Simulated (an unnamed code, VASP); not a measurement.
**AlRu: VASP beside the unnamed code**

Wanted: the spread between two codes on one cell, functional and k mesh. The cell is taken from a series of runs on this material, whose earlier steps may have relaxed, scaled, displaced or heated it; both programs get it as it stands.

Main program and level: unnamed code; plane waves, with VASP 6.6.1 beside it; LDA.

### Step 1. Set-up

It takes space group P4/mmm (No. 123, tetragonal). The conventional cell has a = 2.944 Å, b = 2.944 Å, c = 2.983 Å, α = 90.00°, β = 90.00°, γ = 90.00°. Nearest to Al lie 8 Ru at 2.56 Å. Nearest to Ru lie 8 Al at 2.56 Å. Farther neighbours are not listed.

Structure file:

```cif
data_structure
_symmetry_space_group_name_H-M 'P 1'
_symmetry_Int_Tables_number 1
_cell_length_a 2.9442
_cell_length_b 2.9442
_cell_length_c 2.9832
_cell_angle_alpha 90.000
_cell_angle_beta 90.000
_cell_angle_gamma 90.000
_cell_volume 25.86
loop_
_atom_site_label
_atom_site_type_symbol
_atom_site_fract_x
_atom_site_fract_y
_atom_site_fract_z
_atom_site_occupancy
Al1 Al 0.00000 0.00000 0.00000 1
Ru2 Ru 0.50000 0.50000 0.50000 1
```

### Step 2. The unnamed code: zone-centre phonons, LDA

The unnamed code runs on its PAW soft_1 files.

Second derivatives magnify differences that forces hide, and they need a tight electronic threshold.

Input file input.yaml:

```yaml
crystal:
  lattice:
    - [2.9442407166, 0.0, 0.0]
    - [0.0, 2.9442407166, 0.0]
    - [0.0, 0.0, 2.983174746]
  atoms:
    - { symbol: Al, position: [0.0, 0.0, 0.0] }
    - { symbol: Ru, position: [0.5, 0.5, 0.5] }
kpoints:
  mp_grid: { grid: [16, 16, 16] }
hamiltonian:
  xc: lda
  pseudopotentials: { kind: paw, paw: { folder: soft_1 }, xc_functional: pbe }
scf:
  occupations: { method: methfessel_paxton, width: 0.2 }
output:
  eigenvalues: true
phonons:
  method: dfpt
```

Command:

```bash
$ dft run input.yaml --threads 4 --pin off --max-ram 10240MiB --backend cpu --events-out ev --progress --plain --runs-dir out
```

Numbers of over 12 decimals in the logs are rounded to 6 here.

Output:

```text
zone centre: on kpoints.mp_grid the ground state, and the responses unless they are solved on pairs of k-points, stand on 729 of the mesh's 4096 k-points, reduced under 8 symmetry operations, with k and −k counted as one. Each operation leaves every solved displacement unchanged or reverses it
Engine: dft, aarch64-unknown-linux-gnu
Pseudopotentials: kind: paw
Pseudopotential: Al, paw, valence charge 3, recommended cutoff 420 eV (normal), soft_1/Al.paw
Pseudopotential: Ru, paw, valence charge 16, recommended cutoff 420 eV (normal), soft_1/Ru.paw
Functional definition: SPW92
  exchange = slater_x
  correlation = pw_c
Crystal: 2 atoms, lattice volume = 25.860 Å³
Basis set: ecut = 420 eV, 485 PW (Γ), exchange–correlation on 40×40×40 points (8 copies of the dense FFT grid, shifted against one another)
Bands: 14, of which v1, the nominal top of the filled ones, is band 10 counted from 1 (9 counted from 0)
Symmetry: 16 space group operations
k-points: 729 of 4096 (irreducible under 8 space group operations)
Non-local potential: Al, projectors of the file, l = 0: 2, l = 1: 2, l = 2: 1
Non-local potential: Ru, projectors of the file, l = 0: 3, l = 1: 2, l = 2: 2, l = 3: 1
PAW form: soft (Blöchl's): semilocal exchange-correlation on the pseudo side does not see the compensation charge
PAW frozen core: Al, regenerated for the run's functional, and the local potential with it (the file was generated under x = pbe(κ = 0.804, μ = 0.219515), c = pbe(β = 0.066725))
PAW frozen core: Ru, regenerated for the run's functional, and the local potential with it (the file was generated under x = pbe(κ = 0.804, μ = 0.219515), c = pbe(β = 0.066725))
PAW one-centre angular grid: Al, 110 points (default); XC on 64 Gauss nodes
PAW one-centre angular grid: Ru, 590 points (default); XC on 64 Gauss nodes
Initial density: superposition of atomic densities (chi_scale 0.1, normalization cell, long waves kept (reshape's long-wave potential 0.00 eV rms))
Initial wavefunctions: pseudopotential atomic-orbital guess
Functional: x = slater, c = lda
SCF iter   1: F=—  HF=-6273.552425 eV  |F-HF|=—  |Δ(HF+E_count)|=         —  Δρ=1.17e-1  dr2=4.16e0  ethr=3.10e-3  ⟨swp⟩=4.8  Hψ=49703  notcnv=0
preconditioner: auto → none  [metal: Δε(μ)=0.005 eV  Ē_g=9.019 eV  σ=0.200 eV  W_gap=0.02  n_scr=6 (ndim 8)  ℏωp=24.2 eV  f_vac=0.000  D(μ)=1.35/eV (n_scr^D=18)  sad-step TF]
SCF iter   2: F=—  HF=-6272.859643 eV  |F-HF|=—  |Δ(HF+E_count)|=   6.93e-1  S|Δr|=    0.00e0  Δρ=6.91e-2  dr2=1.52e0  ethr=3.10e-3  ⟨swp⟩=2.9  Hψ=22948  notcnv=0  defer=56
SCF iter   3: F=—  HF=-6272.496901 eV  |F-HF|=—  |Δ(HF+E_count)|=   3.63e-1  S|Δr|=    0.00e0  Δρ=3.97e-3  dr2=4.08e-3  ethr=3.10e-3  ⟨swp⟩=2.1  Hψ=16856  notcnv=0  defer=56
SCF iter   4: F=—  HF=-6272.496376 eV  |F-HF|=—  |Δ(HF+E_count)|=   5.25e-4  S|Δr|=    0.00e0  Δρ=4.89e-4  dr2=1.39e-5  ethr=2.15e-5  ⟨swp⟩=1.4  Hψ=16551  notcnv=0  defer=56
SCF iter   5: F=—  HF=-6272.496386 eV  |F-HF|=—  |Δ(HF+E_count)|=   1.03e-5  S|Δr|=    0.00e0  Δρ=9.83e-5  dr2=1.51e-6  ethr=7.29e-8  ⟨swp⟩=2.2  Hψ=16533  notcnv=0  defer=56
SCF iter   6: F=—  HF=-6272.496388 eV  |F-HF|=—  |Δ(HF+E_count)|=   1.39e-6  S|Δr|=    0.00e0  Δρ=2.82e-5  dr2=1.48e-7  ethr=7.96e-9  ⟨swp⟩=2.0  Hψ=16305  notcnv=0  defer=56
SCF iter   7: F=—  HF=-6272.496388 eV  |F-HF|=—  |Δ(HF+E_count)|=   5.55e-8  S|Δr|=    0.00e0  Δρ=4.50e-6  dr2=4.34e-9  ethr=7.80e-10  ⟨swp⟩=2.6  Hψ=17044  notcnv=0  defer=56
SCF iter   8: F=—  HF=-6272.496388 eV  |F-HF|=—  |Δ(HF+E_count)|=   1.17e-9  S|Δr|=    0.00e0  Δρ=2.90e-7  dr2=1.72e-11  ethr=2.29e-11  ⟨swp⟩=2.5  Hψ=14827  notcnv=0  defer=56
SCF iter   9: F=-6272.496388 eV  HF=-6272.496388 eV  |F-HF|=1.82e-12  |Δ(HF+E_count)|=  6.37e-12  S|Δr|=    0.00e0  Δρ=4.43e-8  dr2=5.22e-13  ethr=1.00e-12  ⟨swp⟩=5.4  Hψ=37660  notcnv=0
SCF 1 converged in 9 iterations: F = -6272.496388 eV  dr2 = 5.22e-13
  greatest PAW one-centre occupation: 1.000 electrons in one spin orbital (limit 2), on the Ru atom at site 1 (counted from 0), in its partial waves of l = 0
DFPT response loops at Γ: preconditioner auto → Kerker (q_TF=auto, 2.592 Å⁻¹) (partly filled bands, converged f_vac=0.000); β = 1.00, the filter's whole step (`scf.mixing.beta` (0.50) is not read by the response loops under this deck's `scf.mixing.preconditioner`; to damp them name `kerker` or `kerker_dos`, under which they read `scf.mixing.beta`, and type it under 1.00, their step now; both keys bind the ground state too); Broyden in place of MSR1
SCF converged after 9 iterations
Stability not checked: this state was not tested for a lower state beside it, because cold or Methfessel-Paxton smearing, or corrected tetrahedra, fill the levels in a way that the test cannot read (fill_not_monotonic; see scf.lower_state_search)
Free energy (F): -6272.496388 eV
Harris-Foulkes:  -6272.496388 eV  (|F-HF|=1.82e-12)
Internal energy: -6272.495035 eV  (E = F + TS)
E sigma→0 (E₀):  -6272.496050 eV
Entropy (-TS):   -0.001353 eV (-0.676 meV/atom)
Fermi energy:    16.418553 eV
--- Per-component energies (eV) ---
  E_band       = -114.819921
  E_kinetic    = 490.078804
  E_local      = -1784.370282  (includes V_loc(G=0)·N_el)
  E_nonlocal   = 431.887863
  E_hartree    = 645.373654
  E_xc         = -209.017063
  E_vxc        = -247.319183  (∫ρ·V_xc dr)
  E_paw        = -3829.091972  (= ΣΔE_a)
  E_vpaw       = -295.845073  (= ΣTr[D̂ρ^β])
  E_aug_tail   = 0.000606  (compensation charges beyond the density's cutoff)
  E_ewald      = -2017.984046
  E_core_change = 0.627401  (= ΣΔE_core)
  E_smearing   = -0.001353  (= −TS)
  E_closure    = 0.000000  (closes the sum)
  Σ components = -6272.496388   (vs F -6272.496388, Δ=0.00e0)
--- Band table (eV; the first three rows and the last of 729) ---
  k-point 0: bands = [... 6 lower, 12.6234, 16.5735, 16.5735, 16.6596, 22.3274, 22.7329, 22.7329, 27.5612]
  k-point 1: bands = [... 6 lower, 12.6498, 16.4786, 16.4786, 16.6689, 21.9722, 22.8857, 22.8857, 27.3745]
  k-point 2: bands = [... 6 lower, 12.7262, 16.2274, 16.2274, 16.6957, 21.1565, 23.3107, 23.3107, 26.8782]
  k-point 728: bands = [... 6 lower, 11.6006, 18.0492, 18.1523, 19.1052, 20.5434, 20.6289, 20.6289, 25.2407]
--- Phonons (Γ-DFPT): 4 representative perturbations + reference, on 729 of 4096 k-points (Σ response iterations 12) ---
  k mesh reduced under 8 symmetry operations, with k and −k counted as one. Each operation leaves every solved displacement unchanged or reverses it
  ASR residual: 6.088e-5 → 0.000e0 eV/Å²; symmetrization residual: 1.611e-6 eV/Å²
  ASR residual per site (eV/Å²): 7.84e-6 6.09e-5
  Γ frequencies (cm⁻¹): 0.00 0.00 0.00 321.91 321.91 325.03
  non-analytic LO–TO correction: not included (Born effective charges unavailable; polar crystals: no LO–TO splitting at Γ)
```

Wall time 24 s (4 threads of Arm Neoverse V1, shared host); peak memory 0.94 GiB.

(Part 1 of 2 ends here.)

[Lines on the potential files, build, host, timing and source positions are cut from VASP's logs without a mark.]

[Logs are printed without paths, hosts, clocks, repeated set-up lines and the standing remarks that a program may print on its own settings, such as how far it seeks lower states.]

[Hosts, paths, dates, database ids (printed as entryN), source tags and the programs' standing remarks are cut or masked in the printed files.]

[VASP runs that did not converge can be left out without a line of their own.]
